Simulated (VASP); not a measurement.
# TePb (Fm-3m) in VASP: single point with r2SCAN

Aim: the single point of TePb with r2SCAN.

Everything below comes from runs of VASP 6.6.1. Logs are shortened: lines on timing, memory, paths and dates and some standing lists are left out, and cuts for length are marked.

### 1 The cell of the first run

It takes space group Fm-3m (No. 225, cubic). The conventional cell has a = 6.380 Å, b = 6.380 Å, c = 6.380 Å, α = 90.00°, β = 90.00°, γ = 90.00°. Within 4.2 Å of Te (site symmetry m-3m) lie 6 Pb at 3.19 Å. Within 4.2 Å of Pb (site symmetry m-3m) lie 6 Te at 3.19 Å.

### 2 Single point, r2SCAN

The input, POSCAR:

```
TePb
1.0
    0.0000000000      3.1899254613      3.1899254613
    3.1899254613      0.0000000000      3.1899254613
    3.1899254613      3.1899254613      0.0000000000
Te Pb
1 1
Direct
    0.5000000000      0.5000000000      0.5000000000
    0.0000000000      0.0000000000      0.0000000000
```

The input, INCAR.step1:

```
PREC = Accurate ; ENCUT = 520
ISMEAR = 0 ; SIGMA = 0.01
LREAL = F ; LASPH = T
NELM = 60 ; NBANDS = 17
GGA = PE ; ALGO = Normal
EDIFF = 1E-4 ; LWAVE = T
LCHARG = F
```

The input, INCAR.step2:

```
PREC = Accurate ; ENCUT = 520
EDIFF = 1E-6 ; ISMEAR = 0
SIGMA = 0.01 ; LREAL = F
LASPH = T ; NELM = 60
ALGO = Normal ; ISIF = 2
LWAVE = F ; LCHARG = F
METAGGA = R2SCAN ; LMIXTAU = T
NBANDS = 17 ; ISTART = 1
```

The input, KPOINTS:

```
Automatic mesh
0
Gamma
  10 10 10
```

Potentials or basis: VASP PAW PBE potentials, release 64 (Te, Pb_d).

On the command line:

```console
$ cat potpaw_PBE.64/Te/POTCAR potpaw_PBE.64/Pb_d/POTCAR > POTCAR
$ cp INCAR.step1 INCAR
$ mpirun -np 1 vasp_std > vasp.out
$ cp INCAR.step2 INCAR
$ mpirun -np 1 vasp_std > vasp.out
```

OUTCAR:

```text
PREC = Accurate
   ENCUT = 520
   EDIFF = 1E-6
   ISMEAR = 0
   LREAL = F
   LASPH = T
   NELM = 60
   ISIF = 2
   METAGGA = R2SCAN
   ISTART = 1

 ion  position               nearest neighbor table
   1  0.500  0.500  0.500-   2 3.19   2 3.19   2 3.19   2 3.19   2 3.19   2 3.19
   2  0.000  0.000  0.000-   1 3.19   1 3.19   1 3.19   1 3.19   1 3.19   1 3.19

  LATTYP: Found a face centered cubic cell.
 ALAT       =     6.3798509226

  Lattice vectors:

 A1 = (   0.0000000000,   3.1899254613,   3.1899254613)
 A2 = (   3.1899254613,   0.0000000000,   3.1899254613)
 A3 = (   3.1899254613,   3.1899254613,   0.0000000000)

Analysis of symmetry for initial positions (statically):
=====================================================================
 Subroutine PRICEL returns:
 Original cell was already a primitive cell.

 Routine SETGRP: Setting up the symmetry group for a
 face centered cubic supercell.

 Subroutine GETGRP returns: Found 48 space group operations
 (whereof 48 operations were pure point group operations)
 out of a pool of 48 trial point group operations.

The static configuration has the point symmetry O_h .

Analysis of symmetry for dynamics (positions and initial velocities):
=====================================================================
 Subroutine PRICEL returns:
 Original cell was already a primitive cell.

 Routine SETGRP: Setting up the symmetry group for a
 face centered cubic supercell.

 Subroutine GETGRP returns: Found 48 space group operations
 (whereof 48 operations were pure point group operations)
 out of a pool of 48 trial point group operations.

The dynamic configuration has the point symmetry O_h .

 Subroutine INISYM returns: Found 48 space group operations
 (whereof 48 operations are pure point group operations),
 and found     1 'primitive' translations

----------------------------------------------------------------------------------------

                                     Primitive cell

  volume of cell :      64.9190

  direct lattice vectors                    reciprocal lattice vectors
     0.000000000  3.189925461  3.189925461    -0.156743474  0.156743474  0.156743474
     3.189925461  0.000000000  3.189925461     0.156743474 -0.156743474  0.156743474
     3.189925461  3.189925461  0.000000000     0.156743474  0.156743474 -0.156743474

  length of vectors
     4.511235850  4.511235850  4.511235850     0.271487661  0.271487661  0.271487661

  position of ions in fractional coordinates (direct lattice)
     0.500000000  0.500000000  0.500000000
     0.000000000  0.000000000  0.000000000

  ion indices of the primitive-cell ions
   primitive index   ion index
                 1           1
                 2           2

----------------------------------------------------------------------------------------

 KPOINTS: Automatic mesh

Automatic generation of k-mesh.
 Grid dimensions read from file:
 generate k-points for:   10   10   10

 Generating k-lattice:

  Cartesian coordinates                     Fractional coordinates (reciprocal lattice)
    -0.015674347  0.015674347  0.015674347     0.100000000  0.000000000  0.000000000
     0.015674347 -0.015674347  0.015674347     0.000000000  0.100000000  0.000000000
     0.015674347  0.015674347 -0.015674347     0.000000000  0.000000000  0.100000000

  Length of vectors
     0.027148766  0.027148766  0.027148766

  Shift w.r.t. Gamma in fractional coordinates (k-lattice)
     0.000000000  0.000000000  0.000000000

 Subroutine IBZKPT returns following result:
 ===========================================

 Found     47 irreducible k-points:

 Following reciprocal coordinates:
            Coordinates               Weight
  0.000000  0.000000  0.000000      1.000000
  0.100000  0.000000  0.000000      8.000000
  0.200000  0.000000  0.000000      8.000000
  0.300000  0.000000  0.000000      8.000000
  0.400000  0.000000  0.000000      8.000000
  0.500000  0.000000  0.000000      4.000000
[... 16 lines left out ...]
  0.300000  0.300000  0.000000      6.000000
  0.400000  0.300000  0.000000     24.000000
 [... further k-points ...]
   k-points           NKPTS =     47   k-points in BZ     NKDIM =     47   number of bands    NBANDS=     17
   number of dos      NEDOS =    301   number of ions     NIONS =      2
   total plane-waves  NPLWV =  46656
   dimension x,y,z NGX =    36 NGY =   36 NGZ =   36
   dimension x,y,z NGXF=    72 NGYF=   72 NGZF=   72
   ions per type =               1   1
   NGX,Y,Z   is equivalent  to a cutoff of  13.27, 13.27, 13.27 a.u.
   NGXF,Y,Z  is equivalent  to a cutoff of  26.53, 26.53, 26.53 a.u.
 SYSTEM =  unknown system
   PREC   = accura    normal or accurate (medium, high low for compatibility)
   ISTART =      1    job   : 0-new  1-cont  2-samecut
   ICHARG =      0    charge: 1-file 2-atom 10-const
   ISPIN  =      1    spin polarized calculation?
   LNONCOLLINEAR =      F non collinear calculations
   LSORBIT =      F    spin-orbit coupling
   LASPH  =      T    aspherical Exc in radial PAW
   ENCUT  =  520.0 eV  38.22 Ry    6.18 a.u.   8.39  8.39  8.39*2*pi/ulx,y,z
   NELM   =     60;   NELMIN=  2; NELMDL=  0     # of ELM steps
   EDIFF  = 0.1E-05   stopping-criterion for ELM
   LREAL  =      F    real-space projection
   EDIFFG = 0.1E-04   stopping-criterion for IOM
   NSW    =      0    number of steps for IOM
   IBRION =     -1    ionic relax: 0-MD 1-quasi-New 2-CG
   NFREE  =      0    steps in history (QN), initial steepest desc. (CG)
   ISIF   =      2    stress and relaxation
   ISYM   =      2    0-nonsym 1-usesym 2-fastsym
   POTIM  = 0.5000    time-step for ionic-motion
   TEBEG  =    0.0;   TEEND  =   0.0 temperature during run
   PSTRESS=    0.0 pullay stress
   NELECT =      20.0000    total number of electrons
   NUPDOWN=      -1.0000    fix difference up-down
   EMIN   =  10.00;   EMAX   =-10.00  energy-range for DOS
   EFERMI =   0.00;   METHOD = LEGACY
   ISMEAR =     0;   SIGMA  =   0.01  broadening in eV -4-tet -1-fermi 0-gaus
   EFERMI_NEDOS =   21; number of points for ismear=-14 and -15
   IALGO  =     38    algorithm
   IMIX   =      4    mixing-type and parameters
     AMIX     =   0.40;   BMIX     =  1.00
     AMIX_MAG =   1.60;   BMIX_MAG =  1.00
  volume/ion in A,a.u.               =      32.46       219.05
  Fermi-wavevector in a.u.,A,eV,Ry     =   1.105675  2.089423 16.633367  1.222518
  Thomas-Fermi vector in A             =   2.242166
   LORBIT       =      0    0 simple, 1 ext, 2 COOP (PROOUT), +10 PAW based schemes
   METAGGA = R2SCAN    functional components
   LHFCALC =     F    Hartree Fock is set to
   AEXX    =    0.0000 exact exchange contribution
   IVDW    =     0    specifies the selected vdW correction
   LEPSILON=     F    determine dielectric tensor
   LRPA    =     F    only Hartree local field effects (RPA)
 non-spin polarized calculation
 Gauss-broadening in eV      SIGMA  =   0.01
  energy-cutoff  :      520.00
  volume of cell :       64.92
 maximum number of plane-waves:      1807
 NGX is ok and might be reduce to    36
   NGX = 17   NGY = 17   NGZ = 17

 number of electron      19.9999999 magnetization

 Free energy of the ion-electron system (eV)
  ---------------------------------------------------
  ext. energy  EPLUGINS =         0.00000000
  ---------------------------------------------------
  free energy    TOTEN  =       -82.65500157 eV

  energy without entropy =      -82.65500157  energy(sigma->0) =      -82.65500157

 E-fermi :   6.1470     XC(G=0): -10.0034

 val. band max:        6.0542123097   @ k =   0.5000   0.0000   0.0000
 cond. band min:       6.9825293684   @ k =   0.5000   0.0000   0.0000
 fundamental gap:      0.9283170587
 Fermi energy:         6.1469543815

 k-point     1 :       0.0000    0.0000    0.0000
  band No.  band energies     occupation
      1     -11.4157      2.00000
      2     -11.4157      2.00000
      3     -11.3998      2.00000
      4     -11.3998      2.00000
      5     -11.3998      2.00000
      6      -6.8356      2.00000
[... 9 lines left out ...]
     16      12.1127      0.00000
     17      13.7200      0.00000

 k-point     2 :       0.1000    0.0000    0.0000
  band No.  band energies     occupation
      1     -11.4172      2.00000
      2     -11.4172      2.00000
      3     -11.3995      2.00000
      4     -11.3982      2.00000
      5     -11.3982      2.00000
      6      -6.7403      2.00000
[... 9 lines left out ...]
     16      12.3178      0.00000
     17      14.5308      0.00000

 k-point     3 :       0.2000    0.0000    0.0000
  band No.  band energies     occupation
      1     -11.4220      2.00000
      2     -11.4220      2.00000
      3     -11.3988      2.00000
      4     -11.3934      2.00000
      5     -11.3934      2.00000
      6      -6.4605      2.00000
[... 9 lines left out ...]
     16      12.8749      0.00000
     17      16.1602      0.00000

 k-point     4 :       0.3000    0.0000    0.0000
  band No.  band energies     occupation
      1     -11.4284      2.00000
      2     -11.4284      2.00000
      3     -11.3981      2.00000
      4     -11.3870      2.00000
      5     -11.3870      2.00000
      6      -6.0218      2.00000
[... 9 lines left out ...]
     16      13.7425      0.00000
     17      17.7929      0.00000
[... 343 lines left out ...]
      1     -11.4309      2.00000
      2     -11.4308      2.00000
      3     -11.3962      2.00000
      4     -11.3886      2.00000
      5     -11.3854      2.00000
      6      -5.8764      2.00000
[... 9 lines left out ...]
     16      15.2815      0.00000
     17      15.7114      0.00000

 k-point    23 :       0.3000    0.3000    0.0000
  band No.  band energies     occupation
      1     -11.4652      2.00000
      2     -11.4074      2.00000
      3     -11.4069      2.00000
      4     -11.3802      2.00000
      5     -11.3802      2.00000
      6      -5.7681      2.00000
[... 9 lines left out ...]
     16      15.5014      0.00000
     17      15.8366      0.00000

 k-point    24 :       0.4000    0.3000    0.0000
  band No.  band energies     occupation
      1     -11.4760      2.00000
      2     -11.4078      2.00000
      3     -11.4073      2.00000
      4     -11.3768      2.00000
      5     -11.3756      2.00000
      6      -5.4109      2.00000
[... 9 lines left out ...]
     16      16.2209      0.00000
     17      16.7254      0.00000

 [... further k-points ...]
[... 5 lines left out ...]
  --------------------------------------------------------------------------------------
  -------------------------------------------------------------------------------------
  Total        1.4401180      1.4401180      1.4401180     -0.0000000      0.0000000      0.0000000
  in kB       35.5416075     35.5416075     35.5416075     -0.0000000      0.0000000      0.0000000
  external PRESSURE =      35.5416075 kB  Pullay stress =       0.0000000 kB

 VOLUME and BASIS-vectors are now :
 -----------------------------------------------------------------------------
  energy-cutoff  :      520.00
  volume of cell :       64.92
      direct lattice vectors                 reciprocal lattice vectors
     0.000000000  3.189925461  3.189925461    -0.156743474  0.156743474  0.156743474
     3.189925461  0.000000000  3.189925461     0.156743474 -0.156743474  0.156743474
     3.189925461  3.189925461  0.000000000     0.156743474  0.156743474 -0.156743474

 POSITION                                       TOTAL-FORCE (eV/Angst)
 -----------------------------------------------------------------------------------
      3.18993      3.18993      3.18993         0.000000      0.000000      0.000000
      0.00000      0.00000      0.00000        -0.000000     -0.000000     -0.000000
 -----------------------------------------------------------------------------------
    total drift:                               -0.000000      0.000000      0.000000

  FREE ENERGIE OF THE ION-ELECTRON SYSTEM (eV)
  ---------------------------------------------------
  free  energy   TOTEN  =       -82.6550015699 eV

  energy  without entropy=      -82.6550015699  energy(sigma->0) =      -82.65500157
```

Run time: 2.6 min. Hardware: 1 thread of Intel Xeon 6975P-C (Granite Rapids), shared host; peak memory 0.24 GiB.

What came out:

```
Free energy            : -82.6550 eV
Pressure               : 3.6 GPa
Band gap on the k mesh : 0.93 eV
```

Levels at points of the mesh, in eV from the valence-band top:
| k point | band 8 | band 9 | band 10 | band 11 | band 12 | band 13 |
| --- | --- | --- | --- | --- | --- | --- |
| (0.00, 0.00, 0.00) | -1.68 | -1.68 | -1.68 | 4.37 | 4.37 | 4.37 |
| (0.50, 0.00, 0.00) | -1.17 | -1.17 | 0.00 | 0.93 | 1.28 | 1.28 |
| (0.50, 0.50, 0.00) | -5.04 | -3.24 | -3.24 | 3.39 | 5.95 | 5.95 |

Caveat: the PAW data sets were made with another functional, which shifts forces and pressure a little; spin-orbit coupling is left out, which moves the levels of the heavy elements.
